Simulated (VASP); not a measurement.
# Tl3C in VASP: notebook

Tl3C is run at these levels: PBEsol; tasks: single point, relaxation of the atoms.

All numbers are computed with VASP 6.6.1; they aren't measurements. Logs are shortened: lines on timing, memory, paths and dates and some standing lists are left out, and cuts for length are marked.

## (1) The cell of the first run

The cell holds a slab with vacuum, 4 atoms: a = 3.335 Å, b = 3.335 Å, c = 24.446 Å, α = 90.00°, β = 90.00°, γ = 109.47°.

## (2) Single point, PBEsol

The input, INCAR:

```
  PREC = Accurate
  ENCUT = 520
  EDIFF = 1E-6
  ISMEAR = 0
  SIGMA = 0.1
  LREAL = F
  LASPH = T
  NELM = 100
  ALGO = Normal
  ISIF = 2
  LWAVE = F
  LCHARG = T
  LDIPOL = T
  IDIPOL = 3
  DIPOL = 0.5 0.5 0.507
  GGA = PS
  LELF = T
  LVHAR = T
  LVACPOTAV = T
  NBANDS = 30
```

The input, KPOINTS:

```
regular mesh
0
Gamma
  9 9 1
```

The input, POSCAR:

```
Tl3C
1.0
    3.3348130646      0.0000000000      0.0000000000
   -1.1116043549      3.1440919093      0.0000000000
    0.0000000000      0.0000000000     24.4457269306
Tl C
3 1
Direct
    0.5000000000      0.5000000000      0.3477090301
    0.0000000000      0.0000000000      0.4590930553
    0.5000000000      0.5000000000      0.5704770805
    0.7500000000      0.7500000000      0.6494827961
```

Potentials or basis: VASP PAW PBE potentials, release 64 (Tl_d, C).

Started as:

```bash
$ cat potpaw_PBE.64/Tl_d/POTCAR potpaw_PBE.64/C/POTCAR > POTCAR
$ mpirun -np 1 vasp_std > vasp.out
```

OUTCAR:

```text
PREC = Accurate
   ENCUT = 520
   EDIFF = 1E-6
   ISMEAR = 0
   LREAL = F
   LASPH = T
   NELM = 100
   ISIF = 2
   GGA = PS

 ion  position               nearest neighbor table
   1  0.500  0.500  0.348-   2 3.33   2 3.33   2 3.85   2 3.85
   2  0.000  0.000  0.459-   3 3.33   3 3.33   1 3.33   1 3.33   3 3.85   3 3.85   1 3.85   1 3.85

   3  0.500  0.500  0.570-   4 2.16   2 3.33   2 3.33   2 3.85   2 3.85
   4  0.750  0.750  0.649-   3 2.16

  LATTYP: Found a base centered orthorhombic cell.
 ALAT       =     3.8507104411
 B/A-ratio  =     1.4142135624
 C/A-ratio  =     6.3483679972

  Lattice vectors:

 A1 = (   3.3348130646,   0.0000000000,   0.0000000000)
 A2 = (  -1.1116043549,   3.1440919093,   0.0000000000)
 A3 = (   0.0000000000,   0.0000000000,  24.4457269306)

Analysis of symmetry for initial positions (statically):
=====================================================================
 Subroutine PRICEL returns:
 Original cell was already a primitive cell.

 Routine SETGRP: Setting up the symmetry group for a
 base centered orthorhombic supercell.

 Subroutine GETGRP returns: Found  2 space group operations
 (whereof  2 operations were pure point group operations)
 out of a pool of  8 trial point group operations.

The static configuration has the point symmetry C_1h.

Analysis of symmetry for dynamics (positions and initial velocities):
=====================================================================
 Subroutine PRICEL returns:
 Original cell was already a primitive cell.

 Routine SETGRP: Setting up the symmetry group for a
 base centered orthorhombic supercell.

 Subroutine GETGRP returns: Found  2 space group operations
 (whereof  2 operations were pure point group operations)
 out of a pool of  8 trial point group operations.

The dynamic configuration has the point symmetry C_1h.

 Subroutine INISYM returns: Found  2 space group operations
 (whereof  2 operations are pure point group operations),
 and found     1 'primitive' translations

----------------------------------------------------------------------------------------

                                     Primitive cell

  volume of cell :     256.3124

  direct lattice vectors                    reciprocal lattice vectors
     3.334813065  0.000000000  0.000000000     0.299866883  0.106018953  0.000000000
    -1.111604355  3.144091909  0.000000000     0.000000000  0.318056860  0.000000000
     0.000000000  0.000000000 24.445726931     0.000000000  0.000000000  0.040906945

  length of vectors
     3.334813065  3.334813065 24.445726931     0.318056860  0.318056860  0.040906945

  position of ions in fractional coordinates (direct lattice)
     0.500000000  0.500000000  0.347709030
     0.000000000  0.000000000  0.459093055
     0.500000000  0.500000000  0.570477080
     0.750000000  0.750000000  0.649482796

  ion indices of the primitive-cell ions
   primitive index   ion index
                 1           1
                 2           2
                 3           3
                 4           4

----------------------------------------------------------------------------------------

 KPOINTS: regular mesh

Automatic generation of k-mesh.
 Grid dimensions read from file:
 generate k-points for:    9    9    1

 Generating k-lattice:

  Cartesian coordinates                     Fractional coordinates (reciprocal lattice)
     0.033318543  0.011779884  0.000000000     0.111111111  0.000000000  0.000000000
     0.000000000  0.035339651  0.000000000     0.000000000  0.111111111  0.000000000
     0.000000000  0.000000000  0.040906945     0.000000000  0.000000000  1.000000000

  Length of vectors
     0.035339651  0.035339651  0.040906945

  Shift w.r.t. Gamma in fractional coordinates (k-lattice)
     0.000000000  0.000000000  0.000000000

 Subroutine IBZKPT returns following result:
 ===========================================

 Found     25 irreducible k-points:

 Following reciprocal coordinates:
            Coordinates               Weight
  0.000000  0.000000  0.000000      1.000000
  0.111111  0.000000  0.000000      4.000000
  0.222222  0.000000  0.000000      4.000000
  0.333333  0.000000  0.000000      4.000000
  0.444444  0.000000  0.000000      4.000000
  0.111111  0.111111  0.000000      2.000000
[... 16 lines left out ...]
 -0.333333  0.333333  0.000000      2.000000
  0.444444  0.444444  0.000000      2.000000
   k-points           NKPTS =     25   k-points in BZ     NKDIM =     25   number of bands    NBANDS=     30
   number of dos      NEDOS =    301   number of ions     NIONS =      4
   total plane-waves  NPLWV = 150528
   dimension x,y,z NGX =    28 NGY =   28 NGZ =  192
   dimension x,y,z NGXF=    56 NGYF=   56 NGZF=  384
   ions per type =               3   1
   NGX,Y,Z   is equivalent  to a cutoff of  13.96, 13.96, 13.06 a.u.
   NGXF,Y,Z  is equivalent  to a cutoff of  27.92, 27.92, 26.11 a.u.
 SYSTEM =  unknown system
   PREC   = accura    normal or accurate (medium, high low for compatibility)
   ISTART =      0    job   : 0-new  1-cont  2-samecut
   ICHARG =      2    charge: 1-file 2-atom 10-const
   ISPIN  =      1    spin polarized calculation?
   LNONCOLLINEAR =      F non collinear calculations
   LSORBIT =      F    spin-orbit coupling
   LASPH  =      T    aspherical Exc in radial PAW
   ENCUT  =  520.0 eV  38.22 Ry    6.18 a.u.   6.20  6.20 45.45*2*pi/ulx,y,z
   NELM   =    100;   NELMIN=  2; NELMDL= -5     # of ELM steps
   EDIFF  = 0.1E-05   stopping-criterion for ELM
   LREAL  =      F    real-space projection
   EDIFFG = 0.1E-04   stopping-criterion for IOM
   NSW    =      0    number of steps for IOM
   IBRION =     -1    ionic relax: 0-MD 1-quasi-New 2-CG
   NFREE  =      0    steps in history (QN), initial steepest desc. (CG)
   ISIF   =      2    stress and relaxation
   ISYM   =      2    0-nonsym 1-usesym 2-fastsym
   POTIM  = 0.5000    time-step for ionic-motion
   TEBEG  =    0.0;   TEEND  =   0.0 temperature during run
   PSTRESS=    0.0 pullay stress
   NELECT =      43.0000    total number of electrons
   NUPDOWN=      -1.0000    fix difference up-down
   EMIN   =  10.00;   EMAX   =-10.00  energy-range for DOS
   EFERMI =   0.00;   METHOD = LEGACY
   ISMEAR =     0;   SIGMA  =   0.10  broadening in eV -4-tet -1-fermi 0-gaus
   EFERMI_NEDOS =   21; number of points for ismear=-14 and -15
   IALGO  =     38    algorithm
   IMIX   =      4    mixing-type and parameters
     AMIX     =   0.40;   BMIX     =  1.00
     AMIX_MAG =   1.60;   BMIX_MAG =  1.00
  volume/ion in A,a.u.               =      64.08       432.42
  Fermi-wavevector in a.u.,A,eV,Ry     =   0.902903  1.706239 11.091929  0.815234
  Thomas-Fermi vector in A             =   2.026163
   LORBIT       =      0    0 simple, 1 ext, 2 COOP (PROOUT), +10 PAW based schemes
   GGA     = PS    functional components
   LHFCALC =     F    Hartree Fock is set to
   AEXX    =    0.0000 exact exchange contribution
   IVDW    =     0    specifies the selected vdW correction
   LEPSILON=     F    determine dielectric tensor
   LRPA    =     F    only Hartree local field effects (RPA)
 non-spin polarized calculation
 Gauss-broadening in eV      SIGMA  =   0.10
  energy-cutoff  :      520.00
  volume of cell :      256.31
 maximum number of plane-waves:      6931
 NGX is ok and might be reduce to    28
   NGX = 13   NGY = 13   NGZ = 91

 number of electron      43.0000001 magnetization

 dipolmoment           0.000000      0.000000      0.175644 electrons x Angstroem

 Free energy of the ion-electron system (eV)
  ---------------------------------------------------
  ext. energy  EPLUGINS =         0.00000000
  ---------------------------------------------------
  free energy    TOTEN  =       -10.61946451 eV

  energy without entropy =      -10.60175701  energy(sigma->0) =      -10.61061076

 E-fermi :  -0.9048     XC(G=0):  -4.5488

 val. band max:       -0.9611759480   @ k =   0.3333   0.2222   0.0000
 cond. band min:      -0.8943002298   @ k =  -0.4444   0.2222   0.0000
 fundamental gap:      0.0668757183
 Fermi energy:        -0.9048106204

 k-point     1 :       0.0000    0.0000    0.0000
  band No.  band energies     occupation
      1     -13.1140      2.00000
      2     -12.7756      2.00000
      3     -12.7468      2.00000
      4     -12.6624      2.00000
      5     -12.5991      2.00000
      6     -12.5622      2.00000
[... 22 lines left out ...]
     29       5.8321      0.00000
     30       6.6120      0.00000

 k-point     2 :       0.1111    0.0000    0.0000
  band No.  band energies     occupation
      1     -13.1125      2.00000
      2     -12.7634      2.00000
      3     -12.6964      2.00000
      4     -12.6471      2.00000
      5     -12.5708      2.00000
      6     -12.5373      2.00000
[... 22 lines left out ...]
     29       5.6797      0.00000
     30       6.0529      0.00000

 k-point     3 :       0.2222    0.0000    0.0000
  band No.  band energies     occupation
      1     -13.1133      2.00000
      2     -12.7660      2.00000
      3     -12.6594      2.00000
      4     -12.6024      2.00000
      5     -12.5511      2.00000
      6     -12.5035      2.00000
[... 22 lines left out ...]
     29       5.1661      0.00000
     30       5.8582      0.00000

 k-point     4 :       0.3333    0.0000    0.0000
  band No.  band energies     occupation
      1     -13.1222      2.00000
      2     -12.7866      2.00000
      3     -12.6919      2.00000
      4     -12.6323      2.00000
      5     -12.5892      2.00000
      6     -12.5190      2.00000
[... 616 lines left out ...]
     29       3.6366      0.00000
     30       4.8729      0.00000

 k-point    23 :      -0.3333    0.3333    0.0000
  band No.  band energies     occupation
      1     -13.0590      2.00000
      2     -12.6650      2.00000
      3     -12.6182      2.00000
      4     -12.6072      2.00000
      5     -12.5542      2.00000
      6     -12.4689      2.00000
[... 22 lines left out ...]
     29       4.0227      0.00000
     30       4.7622      0.00000

 k-point    24 :       0.4444    0.4444    0.0000
  band No.  band energies     occupation
      1     -13.0588      2.00000
      2     -12.7232      2.00000
      3     -12.7098      2.00000
      4     -12.6576      2.00000
      5     -12.6083      2.00000
      6     -12.5143      2.00000
[... 22 lines left out ...]
     29       3.5956      0.00000
     30       5.1156      0.00000

 [... further k-points ...]

------------------------ aborting loop because EDIFF is reached ----------------------------------------

  FORCE on cell =-STRESS in cart. coord.  units (eV):
  Direction    XX          YY          ZZ          XY          YZ          ZX
  --------------------------------------------------------------------------------------
  -------------------------------------------------------------------------------------
  Total       -1.4782260     -1.6728376     -0.7991948     -0.2752224      0.3218287      0.2275670
  in kB       -9.2402075    -10.4567005     -4.9956678     -1.7203810      2.0117111      1.4224930
  external PRESSURE =      -8.2308586 kB  Pullay stress =       0.0000000 kB

 VOLUME and BASIS-vectors are now :
 -----------------------------------------------------------------------------
  energy-cutoff  :      520.00
  volume of cell :      256.31
      direct lattice vectors                 reciprocal lattice vectors
     3.334813065  0.000000000  0.000000000     0.299866883  0.106018953  0.000000000
    -1.111604355  3.144091909  0.000000000     0.000000000  0.318056860  0.000000000
     0.000000000  0.000000000 24.445726931     0.000000000  0.000000000  0.040906945

 POSITION                                       TOTAL-FORCE (eV/Angst)
 -----------------------------------------------------------------------------------
      1.11160      1.57205      8.50000         0.044149      0.062436      0.069490
      0.00000      0.00000     11.22286         0.036742      0.051961      0.139203
      1.11160      1.57205     13.94573        -0.374944     -0.530251     -0.207618
      1.66741      2.35807     15.87708         0.294053      0.415854     -0.001075
 -----------------------------------------------------------------------------------
    total drift:                               -0.000027     -0.000038     -0.000124

  FREE ENERGIE OF THE ION-ELECTRON SYSTEM (eV)
  ---------------------------------------------------
  free  energy   TOTEN  =       -10.6194645140 eV

  energy  without entropy=      -10.6017570088  energy(sigma->0) =      -10.61061076

 vacuum level on the upper side and lower side of the slab         5.576         2.545
```

Run time: 3.1 min. Hardware: 1 thread of Intel Xeon 6975P-C (Granite Rapids), shared host; peak memory 0.47 GiB.

What came out:

| Item | Value |
| --- | --- |
| Free energy | -10.6195 eV |
| Largest force | 0.682 eV/Å |
| Band gap on the k mesh | zero (an odd number of electrons rules out a gap without spin polarisation) |

Forces in eV/Å, atoms in the order of the input:
```
Tl   0.044  0.062  0.069
Tl   0.037  0.052  0.139
Tl  -0.375 -0.530 -0.208
C    0.294  0.416 -0.001
```

Levels at points of the mesh, in eV from the Fermi level:
```
           k point  band 19  band 20  band 21  band 22  band 23  band 24
(0.00, 0.00, 0.00)    -5.43    -1.71     0.41     1.06     1.48     2.91
```

Caveat: the PAW data sets were made with another functional, which shifts forces and pressure a little; spin-orbit coupling is left out, which moves the levels of the heavy elements.

(Part 1 of 3 ends here.)

The gap in the log of VASP goes by the Fermi energy; the results here count the filled bands.